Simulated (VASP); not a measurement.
# LiMg (Cm) in VASP: electric field gradients with r2SCAN

Aim: the electric field gradients of LiMg with r2SCAN.

Everything below comes from runs of VASP 6.6.1. Logs are shortened: lines on timing, memory, paths and dates and some standing lists are left out, and cuts for length are marked.

## Step 1: The cell of the first run

Symmetry: Cm, No. 8, monoclinic system. Conventional cell: a = 4.777 Å, b = 4.777 Å, c = 3.553 Å, α = 90.00°, β = 90.00°, γ = 90.00°. Within 2.5 Å of Li (site symmetry m) lie 1 Mg at 1.91 Å. Mg (site symmetry m) has 1 Li at 1.91 Å within 2.5 Å.

## Step 2: Electric field gradients, r2SCAN (shortest bond scaled by 0.64)

POSCAR

```
LiMg
1.0
    3.3781850000      0.0000000000      0.0000000000
    0.0000000000      3.3781850000      0.0000000000
    0.0000000000      0.0000000000      3.5526100000
Li Mg
1 1
Direct
   -0.0900000000     -0.0900000000     -0.0900000000
    0.5900000000      0.5900000000      0.5900000000
```

INCAR.step1

```
SYSTEM = LiMg
PREC = Accurate
ENCUT = 720
ISMEAR = -1
SIGMA = 0.05
LREAL = .False.
LASPH = .True.
NELM = 120
NBANDS = 14
GGA = PE
ALGO = Normal
EDIFF = 1E-5
LWAVE = .True.
LCHARG = .False.
GGA_COMPAT = .False.
```

INCAR.step2

```
SYSTEM = LiMg
PREC = Accurate
ENCUT = 720
EDIFF = 1E-8
ISMEAR = -1
SIGMA = 0.05
LREAL = .False.
LASPH = .True.
NELM = 120
ALGO = Normal
ISIF = 2
LWAVE = .False.
LCHARG = .False.
METAGGA = R2SCAN
LMIXTAU = .True.
LEFG = .True.
NBANDS = 14
ISTART = 1
GGA_COMPAT = .False.
```

KPOINTS

```
Automatic mesh
0
Gamma
  9 9 9
  0 0 0
```

Potentials or basis: VASP PAW PBE potentials, release 64 (Li_sv, Mg_sv).

On the command line:

```sh
> cat potpaw_PBE.64/Li_sv/POTCAR potpaw_PBE.64/Mg_sv/POTCAR > POTCAR
> cp INCAR.step1 INCAR
> mpirun -np 1 vasp_std > vasp.out
> cp INCAR.step2 INCAR
> mpirun -np 1 vasp_std > vasp.out
```

OUTCAR:

```text
SYSTEM = LiMg
   PREC = Accurate
   ENCUT = 720
   EDIFF = 1E-8
   ISMEAR = -1
   LREAL = .False.
   LASPH = .True.
   NELM = 120
   ISIF = 2
   METAGGA = R2SCAN
   ISTART = 1

 ion  position               nearest neighbor table
   1  0.910  0.910  0.910-   2 1.91
   2  0.590  0.590  0.590-   1 1.91

  LATTYP: Found a simple tetragonal cell.
 ALAT       =     3.3781850000
 C/A-ratio  =     1.0516327555

  Lattice vectors:

 A1 = (   3.3781850000,   0.0000000000,   0.0000000000)
 A2 = (   0.0000000000,   3.3781850000,   0.0000000000)
 A3 = (   0.0000000000,   0.0000000000,   3.5526100000)

Analysis of symmetry for initial positions (statically):
=====================================================================
 Subroutine PRICEL returns:
 Original cell was already a primitive cell.

 Routine SETGRP: Setting up the symmetry group for a
 simple tetragonal supercell.

 Subroutine GETGRP returns: Found  2 space group operations
 (whereof  2 operations were pure point group operations)
 out of a pool of 16 trial point group operations.

The static configuration has the point symmetry C_1h.

Analysis of symmetry for dynamics (positions and initial velocities):
=====================================================================
 Subroutine PRICEL returns:
 Original cell was already a primitive cell.

 Routine SETGRP: Setting up the symmetry group for a
 simple tetragonal supercell.

 Subroutine GETGRP returns: Found  2 space group operations
 (whereof  2 operations were pure point group operations)
 out of a pool of 16 trial point group operations.

The dynamic configuration has the point symmetry C_1h.

 Subroutine INISYM returns: Found  2 space group operations
 (whereof  2 operations are pure point group operations),
 and found     1 'primitive' translations

----------------------------------------------------------------------------------------

                                     Primitive cell

  volume of cell :      40.5429

  direct lattice vectors                    reciprocal lattice vectors
     3.378185000  0.000000000  0.000000000     0.296016944  0.000000000  0.000000000
     0.000000000  3.378185000  0.000000000     0.000000000  0.296016944  0.000000000
[... 135 lines left out ...]
 val. band max:        1.5572755901   @ k =   0.4444   0.4444   0.2222
 cond. band min:       1.5839014775   @ k =   0.1111  -0.2222   0.3333
 fundamental gap:      0.0266258874
 Fermi energy:         1.5710798646

 k-point     1 :       0.0000    0.0000    0.0000
  band No.  band energies     occupation
      1     -77.6837      2.00000
      2     -47.1884      2.00000
      3     -42.8984      2.00000
      4     -42.7433      2.00000
      5     -42.7423      2.00000
      6      -4.1774      2.00000
      7       6.1277      0.00000
      8       6.8758      0.00000
      9       7.2914      0.00000
     10       8.1939      0.00000
     11       8.2712      0.00000
     12      11.9887      0.00000
     13      18.5426      0.00000
     14      18.6227      0.00000
[... 377 lines left out ...]
      1     -77.6827      2.00000
      2     -47.1845      2.00000
      3     -42.9026      2.00000
      4     -42.7512      2.00000
      5     -42.7441      2.00000
      6       0.5359      2.00000
      7       1.0047      1.99998
      8       3.1340      0.00000
      9       4.2779      0.00000
     10      10.4279      0.00000
     11      12.4134      0.00000
     12      12.6490      0.00000
     13      14.2601      0.00000
     14      14.3052      0.00000

 [... further k-points ...]

------------------------ aborting loop because EDIFF is reached ----------------------------------------

  FORCE on cell =-STRESS in cart. coord.  units (eV):
  Direction    XX          YY          ZZ          XY          YZ          ZX
  --------------------------------------------------------------------------------------
  -------------------------------------------------------------------------------------
  Total        1.7213427      1.7213427      2.0125851      1.7378186      1.9356124      1.9356764
  in kB       68.0242132     68.0242132     79.5335641     68.6753095     76.4917477     76.4942775
  external PRESSURE =      71.8606635 kB  Pullay stress =       0.0000000 kB

 VOLUME and BASIS-vectors are now :
 -----------------------------------------------------------------------------
  energy-cutoff  :      720.00
  volume of cell :       40.54
      direct lattice vectors                 reciprocal lattice vectors
     3.378185000  0.000000000  0.000000000     0.296016944  0.000000000  0.000000000
     0.000000000  3.378185000  0.000000000     0.000000000  0.296016944  0.000000000
     0.000000000  0.000000000  3.552610000     0.000000000  0.000000000  0.281483191

 POSITION                                       TOTAL-FORCE (eV/Angst)
 -----------------------------------------------------------------------------------
      3.07415      3.07415      3.23288         2.489258      2.489258      2.731598
      1.99313      1.99313      2.09604        -2.489258     -2.489258     -2.731598
 -----------------------------------------------------------------------------------
    total drift:                                0.031652      0.031652     -0.016723

  FREE ENERGIE OF THE ION-ELECTRON SYSTEM (eV)
  ---------------------------------------------------
  free  energy   TOTEN  =        -4.8419229515 eV

  energy  without entropy=       -4.8332326834  energy(sigma->0) =       -4.83757782

 Electric field gradients (V/A^2)
---------------------------------------------------------------------
 ion       V_xx      V_yy      V_zz      V_xy      V_xz      V_yz
---------------------------------------------------------------------
   1      -0.053    -0.053     0.105     2.296     2.487     2.487
   2      -0.904    -0.904     1.807    12.229    13.674    13.674
---------------------------------------------------------------------

 Electric field gradients after diagonalization (V/A^2)
 (convention: |V_zz| > |V_xx| > |V_yy|)
----------------------------------------------------------------------
 ion       V_xx      V_yy      V_zz     asymmetry (V_yy - V_xx)/ V_zz
----------------------------------------------------------------------
   1      -2.502    -2.349     4.851       0.032
   2     -13.349   -13.132    26.482       0.008
----------------------------------------------------------------------

           NMR quadrupolar parameters

 Cq : quadrupolar parameter    Cq=e*Q*V_zz/h
 eta: asymmetry parameters     (V_yy - V_xx)/ V_zz
 Q  : nuclear electric quadrupole moment in mb (millibarn)
----------------------------------------------------------------------
 ion       Cq(MHz)       eta       Q (mb)
----------------------------------------------------------------------
   1       0.012       0.032       1.000
   2       0.064       0.008       1.000
----------------------------------------------------------------------
```

OSZICAR.step1:

```text
N       E                     dE             d eps       ncg     rms          rms(c)
DAV:   1     0.911426371383E+02    0.91143E+02   -0.90784E+03  6756   0.111E+03
DAV:   2     0.901169391292E+01   -0.82131E+02   -0.80569E+02  7386   0.291E+02
DAV:   3    -0.155536639290E+01   -0.10567E+02   -0.10297E+02 10052   0.633E+01
DAV:   4    -0.186017801908E+01   -0.30481E+00   -0.30448E+00  6582   0.120E+01
DAV:   5    -0.186616970074E+01   -0.59917E-02   -0.59914E-02  8714   0.139E+00    0.212E+00
DAV:   6    -0.183069726040E+01    0.35472E-01   -0.14923E-02  7544   0.181E+00    0.116E+00
DAV:   7    -0.181154224530E+01    0.19155E-01   -0.28536E-02  7786   0.232E+00    0.145E-01
DAV:   8    -0.181192156501E+01   -0.37932E-03   -0.56920E-03  6808   0.795E-01    0.516E-02
DAV:   9    -0.181193313885E+01   -0.11574E-04   -0.15508E-04  9296   0.140E-01    0.174E-02
DAV:  10    -0.181192972571E+01    0.34131E-05   -0.14333E-05  6468   0.469E-02
   1 F= -.18119297E+01 E0= -.18073266E+01  d E =-.920633E-02
```

It took 17 min on 1 thread of Intel Xeon Platinum 8259CL at 2.50GHz (Skylake/Cascade Lake), shared host; peak memory 0.31 GiB.

Results:

| Property | Result |
| --- | --- |
| Free energy | -4.8419 eV |
| Pressure | 7.2 GPa |
| Largest force | 4.456 eV/Å |
| Band gap on the k mesh | zero (an odd number of electrons rules out a gap without spin polarisation) |
| Largest electric field gradient by atom | Li +4.9; Mg +26.5 V/Å² |

Forces on the atoms (eV/Å):
```
Li   2.489  2.489  2.732
Mg  -2.489 -2.489 -2.732
```

Levels at points of the mesh, in eV from the Fermi level:
```csv
k point,band 5,band 6,band 7,band 8,band 9,band 10
"(0.00, 0.00, 0.00)",-44.31,-5.75,4.56,5.30,5.72,6.62
```

Electric field gradients, principal values (V/Å²):
```
atom    least   middle  greatest (by size)
1 Li   -2.349   -2.502               4.851
2 Mg  -13.132  -13.349              26.482
```

Caveat: the cell differs from its parent crystal (shortest bond scaled by 0.64); the cell stands under pressure; without QUAD_EFG the Cq values of the log hold for a quadrupole moment of 1 mb, not for the nuclei; the PAW data sets were made with another functional, which shifts forces and pressure a little.

The gap in the log of VASP goes by the Fermi energy; the results here count the filled bands.